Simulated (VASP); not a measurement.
# KMnF3 (Pm-3m) in VASP: a series of runs, part 2 of 2

VASP 6.6.1. Earlier steps stand in the parts before.

### 4 Single point, PBEsol, collinear spin, ferromagnetic start (15.50 Å³/atom)

This run uses another cell than the first one, of 15.50 Å³/atom.

INCAR reads:

```
SYSTEM = KMnF3
PREC = Accurate ; ENCUT = 520
EDIFF = 1E-6 ; ISMEAR = 0
SIGMA = 0.02 ; LREAL = .FALSE.
LASPH = .TRUE. ; NELM = 150
ALGO = Normal ; ISIF = 2
LWAVE = .FALSE. ; LCHARG = .FALSE.
ISPIN = 2 ; MAGMOM = 0 4.56 0 0 0
LORBIT = 11 ; LMAXMIX = 4
GGA = PS ; NBANDS = 34
```

KPOINTS reads:

```
Automatic mesh
0
G
  8 8 8
  0 0 0
```

POSCAR reads:

```
KMnF3
1.0
    4.2632161824      0.0000000000      0.0000000000
    0.0000000000      4.2632161824      0.0000000000
    0.0000000000      0.0000000000      4.2632161824
K Mn F
1 1 3
Direct
    0.5000000000      0.5000000000      0.5000000000
    0.0000000000      0.0000000000      0.0000000000
    0.5000000000      0.0000000000      0.0000000000
    0.0000000000      0.5000000000      0.0000000000
    0.0000000000      0.0000000000      0.5000000000
```

Potentials or basis: VASP PAW PBE potentials, release 64 (K_sv, Mn_pv, F).

The run is started by

```bash
$ cat potpaw_PBE.64/K_sv/POTCAR potpaw_PBE.64/Mn_pv/POTCAR potpaw_PBE.64/F/POTCAR > POTCAR
$ mpirun -np 1 vasp_std > vasp.out
```

OUTCAR:

```text
SYSTEM = KMnF3
   PREC = Accurate
   ENCUT = 520
   EDIFF = 1E-6
   ISMEAR = 0
   LREAL = .FALSE.
   LASPH = .TRUE.
   NELM = 150
   ISIF = 2
   ISPIN = 2
   LORBIT = 11
   GGA = PS

 ion  position               nearest neighbor table
   1  0.500  0.500  0.500-
   2  0.000  0.000  0.000-   3 2.13   4 2.13   5 2.13   5 2.13   4 2.13   3 2.13
   3  0.500  0.000  0.000-   2 2.13   2 2.13
   4  0.000  0.500  0.000-   2 2.13   2 2.13
   5  0.000  0.000  0.500-   2 2.13   2 2.13
[... 1965 lines left out ...]
     4.263216182  0.000000000  0.000000000     0.234564694  0.000000000  0.000000000
     0.000000000  4.263216182  0.000000000     0.000000000  0.234564694  0.000000000
     0.000000000  0.000000000  4.263216182     0.000000000  0.000000000  0.234564694

 POSITION                                       TOTAL-FORCE (eV/Angst)
 -----------------------------------------------------------------------------------
      2.13161      2.13161      2.13161         0.000000      0.000000      0.000000
      0.00000      0.00000      0.00000         0.000000      0.000000      0.000000
      2.13161      0.00000      0.00000         0.000000      0.000000      0.000000
      0.00000      2.13161      0.00000         0.000000      0.000000      0.000000
      0.00000      0.00000      2.13161         0.000000      0.000000      0.000000
 -----------------------------------------------------------------------------------
    total drift:                                0.000000      0.000000     -0.000000

  FREE ENERGIE OF THE ION-ELECTRON SYSTEM (eV)
  ---------------------------------------------------
  free  energy   TOTEN  =       -29.1962211934 eV

  energy  without entropy=      -29.1962211934  energy(sigma->0) =      -29.19622119

 total charge

# of ion       s       p       d       tot
------------------------------------------
    1        1.950   5.567   0.016   7.533
    2        0.169   6.150   4.945  11.265
    3        1.730   4.339   0.000   6.069
    4        1.730   4.339   0.000   6.069
    5        1.730   4.339   0.000   6.069
--------------------------------------------------
tot          7.310  24.733   4.962  37.005

 magnetization (x)

# of ion       s       p       d       tot
------------------------------------------
    1       -0.000   0.000   0.000   0.000
    2        0.027   0.024   4.521   4.572
    3        0.006   0.056   0.000   0.062
    4        0.006   0.056   0.000   0.062
    5        0.006   0.056   0.000   0.062
--------------------------------------------------
tot          0.045   0.193   4.521   4.759
```

OSZICAR:

```text
N       E                     dE             d eps       ncg     rms          rms(c)
DAV:   1     0.442615525559E+03    0.44262E+03   -0.22768E+04  4784   0.129E+03
DAV:   2     0.180265480073E+01   -0.44081E+03   -0.41727E+03  5200   0.394E+02
DAV:   3    -0.304255250190E+02   -0.32228E+02   -0.31855E+02  5768   0.112E+02
DAV:   4    -0.318280056085E+02   -0.14025E+01   -0.13952E+01  7162   0.160E+01
DAV:   5    -0.318412593015E+02   -0.13254E-01   -0.13234E-01  5834   0.138E+00    0.144E+01
DAV:   6    -0.292140129368E+02    0.26272E+01   -0.10410E+01  5476   0.242E+01    0.124E+01
DAV:   7    -0.292091505115E+02    0.48624E-02   -0.82237E-01  5270   0.666E+00    0.832E+00
DAV:   8    -0.291926760345E+02    0.16474E-01   -0.11185E-01  5552   0.252E+00    0.389E+00
DAV:   9    -0.291938704851E+02   -0.11945E-02   -0.26674E-02  5450   0.152E+00    0.553E-01
DAV:  10    -0.291955459907E+02   -0.16755E-02   -0.57089E-03  5806   0.457E-01    0.150E-01
DAV:  11    -0.291960186961E+02   -0.47271E-03   -0.36676E-04  5386   0.123E-01    0.900E-02
DAV:  12    -0.291961951965E+02   -0.17650E-03   -0.14237E-04  5760   0.824E-02    0.373E-02
DAV:  13    -0.291962166614E+02   -0.21465E-04   -0.24049E-05  5282   0.316E-02    0.196E-02
DAV:  14    -0.291962205352E+02   -0.38738E-05   -0.42462E-06  5156   0.142E-02    0.521E-03
DAV:  15    -0.291962211934E+02   -0.65816E-06   -0.52428E-07  3594   0.512E-03
   1 F= -.29196221E+02 E0= -.29196221E+02  d E =-.849282E-54  mag=     5.0000
```

stdout:

```text
POSCAR found type information on POSCAR K MnF
 POSCAR found :  3 types and       5 ions
 scaLAPACK will be used
 -----------------------------------------------------------------------------
|                                                                             |
|                                                                             |
|     You enforced a specific xc type in the INCAR file but a different       |
|     I HOPE YOU KNOW WHAT YOU ARE DOING!                                     |
|                                                                             |
 -----------------------------------------------------------------------------

 LDA part: xc-table for (Slater+PW92), standard interpolation
 POSCAR, INCAR and KPOINTS ok, starting setup
 FFT: planning ... GRIDC
 FFT: planning ... GRID_SOFT
 FFT: planning ... GRID
 WAVECAR not read
 entering main loop
```

Wall time 2.2 min (1 thread of Oxide Virtual Turin-like, shared host); peak memory 0.26 GiB.

What came out:

```
Free energy                                           : -29.1962 eV
Pressure                                              : -3.6 GPa
Band gap on the k mesh                                : 1.20 eV (least direct gap 2.14 eV)
Net moment                                            : 5.00 μB per cell
Site moments                                          : K +0.00; Mn +4.57; F +0.06 μB
Valence electrons inside the program's atomic spheres : K 7.53; Mn 11.27; F 6.07
```

Levels at points of the mesh, in eV from the valence-band top:
Spin up:
```tsv
k point	band 20	band 21	band 22	band 23	band 24	band 25	band 26	band 27	band 28	band 29
(0.00, 0.00, 0.00)	-2.59	-2.59	-2.59	-2.01	-2.01	1.20	5.39	5.39	7.32	7.65
(0.50, 0.00, 0.00)	-2.57	-2.04	-2.04	-2.01	-1.07	4.08	4.39	6.18	7.40	7.40
(0.50, 0.50, 0.00)	-2.03	-2.03	-1.77	-1.63	0.00	5.16	6.30	6.34	6.34	7.84
(0.50, 0.50, 0.50)	-1.75	-1.75	-1.75	0.00	0.00	5.13	5.13	5.13	7.79	7.83
```
Spin down:
| k point | band 17 | band 18 | band 19 | band 20 | band 21 | band 22 |
| --- | --- | --- | --- | --- | --- | --- |
| (0.00, 0.00, 0.00) | -4.66 | -4.66 | -4.66 | 1.68 | 1.68 | 1.68 |
| (0.50, 0.00, 0.00) | -4.97 | -4.77 | -4.77 | 1.74 | 2.14 | 2.14 |
| (0.50, 0.50, 0.00) | -5.06 | -5.06 | -4.35 | 2.14 | 2.14 | 2.45 |
| (0.50, 0.50, 0.50) | -4.34 | -4.34 | -4.34 | 2.47 | 2.47 | 2.47 |

Caveat: the cell stands under tension; the PAW data sets were made with another functional, which shifts forces and pressure a little; a cell with one magnetic atom can't hold antiferromagnetic order, which such compounds often take. A k mesh can miss the band edges.

### 5 Summary

| cell | gap on the mesh (eV) | pressure (GPa) | moment (μB) |
| --- | --- | --- | --- |
| a = 4.181 Å, 5 atoms | 1.08 | 0.0 | 5.00 |
| a = 4.223 Å, 5 atoms | 1.14 | -1.9 | 5.00 |
| a = 4.263 Å, 5 atoms | 1.20 | -3.6 | 5.00 |

Alike in all rows: task single point; level PBEsol; potentials or basis VASP PAW PBE potentials, release 64 (K_sv, Mn_pv, F); spin collinear, ferromagnetic start; k mesh 8 × 8 × 8; cutoff (eV) 520; smearing gaussian 0.02 eV.

Caveats: the PAW data sets were made with another functional, which shifts forces and pressure a little; a cell with one magnetic atom can't hold antiferromagnetic order, which such compounds often take; the cell stands under tension (at least some runs).

Absolute energies hang on the potentials; compare differences alone.
